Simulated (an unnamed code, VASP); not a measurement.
# Ti32O65 (start site: O_i (6-fold void)): VASP beside the unnamed code, part 2 of 2

One calculation is typed for both programs; each brings its own data sets. How far apart do they land? Of the first pair: The structure shown is the start of the unnamed-code relaxation below; VASP solves that cell, so the two are compared at the walk's first step.

VASP 6.6.1 and the unnamed code.

So far: The structure; the unnamed code: relaxation, r2SCAN; VASP: single point, r2SCAN, start cell, pair 1.

## 4. Differences

Known differences besides the potentials themselves: VASP starts from the moments at which the unnamed code ended; VASP keeps PBE cores, the unnamed code makes them for the functional; fixed occupations in the unnamed code, narrow Gaussian smearing in VASP; the cutoff is 500 eV in the unnamed code and 580 eV in VASP (PREC = Accurate, projectors in real space); in our runs with r2SCAN, forces from VASP's data set Ti_sv part from the unnamed code's all-electron ones, so neither program is the reference here. Total energies have different zeros and are not compared.

Forces on 10 of the 97 atoms, those with the largest forces and the largest differences (eV/Å; atoms numbered as in POSCAR):

```csv
atom,"unnamed code x, y, z","VASP x, y, z"
Ti2,"0.660, 0.542, -1.311","0.716, 0.682, -1.344"
Ti8,"-1.223, 0.306, -1.609","-1.269, 0.224, -1.630"
Ti13,"0.042, -1.666, -0.964","0.029, -1.809, -1.007"
Ti19,"0.795, 0.822, -0.453","0.842, 0.973, -0.456"
O34,"0.974, 1.670, 1.099","0.966, 1.720, 1.107"
O36,"2.503, -0.325, -3.279","2.533, -0.384, -3.264"
O40,"1.376, -1.959, 1.465","1.389, -1.924, 1.459"
O67,"-1.064, 3.310, -1.449","-1.059, 3.404, -1.436"
O69,"-2.028, -1.756, -1.890","-2.062, -1.713, -1.913"
O73,"-1.373, 0.323, 2.543","-1.392, 0.262, 2.535"
```

The forces differ by 51 meV/Å r.m.s., which is 6.5 % of the r.m.s. force of 0.789 eV/Å (both taken over all components). Moments aren't recorded for both runs of this pair, so they may hold unlike magnetic states.

## 5. The unnamed code: relaxation, r2SCAN

This run makes the geometry at which the two programs are then compared.

The structure compared here is the end of the unnamed-code relaxation.

This is the run of step 2 again, met here at its other cell.

## 6. VASP: single point, r2SCAN, relaxed atoms in a fixed cell, pair 2

The same cell, functional and mesh now go to VASP, with its own data sets.

INCAR

```
SYSTEM = Ti32O65
PREC = Accurate
ENCUT = 580
EDIFF = 1E-06
NELM = 200
ISMEAR = 0
SIGMA = 0.01
LREAL = Auto
ALGO = Normal
METAGGA = R2SCAN
LASPH = .TRUE.
NBANDS = 454
ISPIN = 2
MAGMOM = -0.01 -0.02 0 -0.01 -0 -0 0 -0 -0 -0 -0 -0 0 -0 -0 0 -0 0 -0 -0 -0 0 0 -0 0 0 -0 -0 -0 0 -0 -0 0.03 0.01 0 0.28 0 -0 0 0.01 -0 0 -0 0 0 0 0 -0 0 -0 0 0 0 0 0 0 0 0 0 0 0 0 0 0 -0 0.01 0.28 0 0.31 0.02 -0 0.01 0.01 0 0 0 0 0 0 0 0 0 0.01 0 0.02 0.01 0 0 0 -0 0 0 0 0 0 -0 0.9
LMAXMIX = 4
LORBIT = 11
LWAVE = .FALSE.
LCHARG = .FALSE.
ISIF = 2
ISYM = 0
NUPDOWN = 2
GGA_COMPAT = .FALSE.
LMIXTAU = .TRUE.
```

POSCAR

```
Ti32O65
1.0
    9.0921830200      0.0000000000      0.0000000000
    0.0000000000     11.0276845300      0.0000000000
    0.0000000000      0.0000000000      9.7892710800
Ti O
32 65
Direct
    0.2511730465      0.3386987645      0.3756829973
    0.9933650317      0.4126348127      0.1300918192
    0.2542628425      0.1609082982      0.1250356606
    0.0035531419      0.0850930718      0.3787910033
[... 1 atom line left out ...]
    0.0014942202      0.4123863853      0.6245855506
    0.2507812728      0.1616680445      0.6262971189
[... 4 atom lines left out ...]
    0.9983302602      0.5933474733      0.3773362122
[... 4 atom lines left out ...]
    0.7502134540      0.3364213372      0.3756408347
[... 1 atom line left out ...]
    0.7430662805      0.1583803751      0.1186798606
[... 3 atom lines left out ...]
    0.7498319888      0.1619702962      0.6267459341
[... 9 atom lines left out ...]
    0.3743537154      0.3067935817      0.0344281663
    0.1150248229      0.4430767056      0.4593004688
    0.3904800253      0.4410233139      0.2938156560
    0.1708482561      0.3193742226      0.1908044899
    0.3665205848      0.1895225210      0.2914942097
    0.1125648944      0.0637777717      0.2105297863
[... 1 atom line left out ...]
    0.1400729031      0.1892101050      0.4610781244
    0.3653285968      0.3099153044      0.5401791820
    0.1122806129      0.4391449423      0.9604083256
[... 1 atom line left out ...]
    0.1365152795      0.3091790584      0.7095324002
[... 1 atom line left out ...]
    0.1153636441      0.0586295786      0.7110260753
    0.3857923612      0.0578032080      0.5415292686
    0.1373769807      0.1905218698      0.9595190227
[... 1 atom line left out ...]
    0.1133785900      0.9421380307      0.4595937675
[... 3 atom lines left out ...]
    0.1122327452      0.5591641816      0.2127364895
[... 1 atom line left out ...]
    0.1363162690      0.6934667062      0.4624945913
[... 5 atom lines left out ...]
    0.1162123450      0.5584900826      0.7110659353
    0.3868013781      0.5593398285      0.5415905364
[... 1 atom line left out ...]
    0.8626326202      0.3071798123      0.0405600756
    0.6167785399      0.4399037638      0.4605646331
    0.8613322318      0.4668844108      0.2901325237
    0.6377055100      0.3087201883      0.2094894370
    0.8385173538      0.1667652127      0.2972074634
[... 1 atom line left out ...]
    0.8852043693      0.0578821197      0.0404345998
    0.6312698024      0.1922964594      0.4641421708
    0.8648316904      0.3086888333      0.5410278566
[... 1 atom line left out ...]
    0.8860922458      0.4407457704      0.7899459990
    0.6362745233      0.3089593232      0.7105780982
    0.8650310567      0.1909470728      0.7915662358
[... 1 atom line left out ...]
    0.8867588082      0.0589428112      0.5437855641
[... 3 atom lines left out ...]
    0.8876782326      0.9387652695      0.2914456601
[... 1 atom line left out ...]
    0.8662492371      0.6972892503      0.2905442704
[... 1 atom line left out ...]
    0.8858389062      0.5573633325      0.0408703136
[... 7 atom lines left out ...]
    0.8879788237      0.5606166269      0.5435264094
[... 1 atom line left out ...]
    0.9763734416      0.3061845044      0.2894008293
```

KPOINTS

```
Points of the shifted mesh
1
Reciprocal
 0.2500000000  0.2500000000  0.2500000000 1
```

Potentials, in the order of the species: Ti_sv and O (PBE family, release 64).

Started as:

```
$ export OMP_NUM_THREADS=4
$ mpirun -np 1 vasp_std
```

Numbers of over 12 decimals in the logs are rounded to 6 here.

The log of the run:

```text
[banner, memory and clock lines left out]
running    1 mpi-ranks, on    1 nodes
[...]
Offloading initialized ...    1 GPUs detected
[...]
[... a notice as in an earlier step ...]

 LDA part: xc-table for (None), standard interpolation
 POSCAR, INCAR and KPOINTS ok, starting setup
[...]
entering main loop
       N       E                     dE             d eps       ncg     rms          rms(c)
DAV:   1     0.143510589821E+05    0.14351E+05   -0.40016E+05  1816   0.226E+03
DAV:   2     0.202558734598E+04   -0.12325E+05   -0.11866E+05  1816   0.717E+02
DAV:   3    -0.122769179891E+04   -0.32533E+04   -0.31293E+04  2176   0.309E+02
DAV:   4    -0.159866323147E+04   -0.37097E+03   -0.36897E+03  2496   0.110E+02
[...]
DAV:  19    -0.111904080280E+04   -0.16410E-05   -0.19819E-06  1320   0.558E-03    0.310E-03
DAV:  20    -0.111904080407E+04   -0.12729E-05   -0.15689E-06  1232   0.311E-03    0.197E-03
DAV:  21    -0.111904080456E+04   -0.48737E-06   -0.59672E-07  1184   0.214E-03
   1 F= -.11190408E+04 E0= -.11190408E+04  d E =-.452540E-40  mag=     2.0000
```

Parts of OUTCAR (step 6):

```text
  FREE ENERGIE OF THE ION-ELECTRON SYSTEM (eV)
  ---------------------------------------------------
  free  energy   TOTEN  =     -1119.0408045594 eV

  energy  without entropy=    -1119.0408045594  energy(sigma->0) =    -1119.04080456

 magnetization (x)
# of ion       s       p       d       tot
------------------------------------------
    1       -0.001  -0.001  -0.015  -0.016
    2       -0.002  -0.002  -0.023  -0.027
    3       -0.000  -0.000   0.002   0.002
    4       -0.001  -0.001  -0.010  -0.012
    5       -0.000  -0.000  -0.000  -0.000
    6       -0.000  -0.000  -0.001  -0.001
    7       -0.000   0.000   0.000   0.000
    8       -0.000  -0.000  -0.000  -0.000
    9        0.000   0.000  -0.000  -0.000
   10        0.000   0.000  -0.000  -0.000
   11       -0.000  -0.000  -0.001  -0.001
   12       -0.000  -0.001  -0.005  -0.006
   13        0.000   0.000   0.000   0.000
[...]
--------------------------------------------------
tot          0.031   1.807  -0.062   1.777
```

The run ends at a pressure of 2.25 GPa, with forces up to 0.12 eV/Å.

## 7. Comparison

What differs besides the data sets and the points named for the pairs above, as far as they apply: site moments are counted in spheres of each program's own size. Total energies have different zeros and are not compared.

Compared:

```csv
quantity,unnamed code,VASP,difference
"total moment, fixed by the input (μB)",2.00,2.00,0.00
moment on O97 (μB),0.90,0.86,+0.04
moment on O69 (μB),0.31,0.30,+0.01
moment on O36 (μB),0.28,0.27,+0.01
moment on O67 (μB),0.28,0.27,+0.01
```

Forces on 9 of the 97 atoms, those with the largest forces and the largest differences (eV/Å; atoms numbered as in POSCAR):

```csv
atom,"unnamed code x, y, z","VASP x, y, z"
Ti2,"-0.010, -0.005, 0.005","0.034, 0.096, -0.032"
Ti5,"-0.002, 0.000, -0.004","0.010, -0.114, -0.019"
Ti8,"-0.003, -0.001, 0.003","-0.011, -0.112, 0.003"
Ti10,"-0.003, -0.003, 0.002","0.009, 0.109, 0.006"
Ti19,"0.000, 0.000, 0.002","0.012, 0.108, 0.026"
Ti20,"0.002, 0.000, -0.001","0.010, -0.111, -0.012"
Ti21,"0.001, -0.001, -0.004","-0.009, -0.112, -0.003"
Ti22,"0.002, 0.003, 0.005","0.005, 0.112, 0.000"
Ti31,"-0.001, 0.005, 0.003","0.000, 0.112, 0.000"
```

The forces differ by 47 meV/Å r.m.s., where the r.m.s. force is 0.002 eV/Å in the unnamed code and 0.048 eV/Å in VASP: the atoms lie near their places of rest in the unnamed code, so a percentage would say little (all taken over all components).

## 8. Outcome

```json
{
 "r.m.s. force difference (single point, r2SCAN, start cell, pair 1)": "6.5 % of the r.m.s. force",
 "r.m.s. force difference (single point, r2SCAN, relaxed atoms in a fixed cell, pair 2)": "47 meV/Å"
}
```

**Reading.** The r.m.s. force difference is 47 meV/Å (single point, r2SCAN, relaxed atoms in a fixed cell, pair 2), beyond the 12 meV/Å picked in this series as the mark of a large difference. What causes the difference of the single point, r2SCAN, start cell, pair 1 pair stays open here. What causes the difference of the single point, r2SCAN, relaxed atoms in a fixed cell, pair 2 pair stays open here. Such differences can come from data sets, numerical settings and the points named under the comparisons, not from the functional's error against experiment.

[Lines on the potential files, build, host, timing and source positions are cut from VASP's logs without a mark.]

[Logs are printed without paths, hosts, clocks, repeated set-up lines and the standing remarks that a program may print on its own settings, such as how far it seeks lower states.]

[Hosts, paths, dates, database ids (printed as entryN), source tags and the programs' standing remarks are cut or masked in the printed files.]

[VASP runs that did not converge can be left out without a line of their own.]
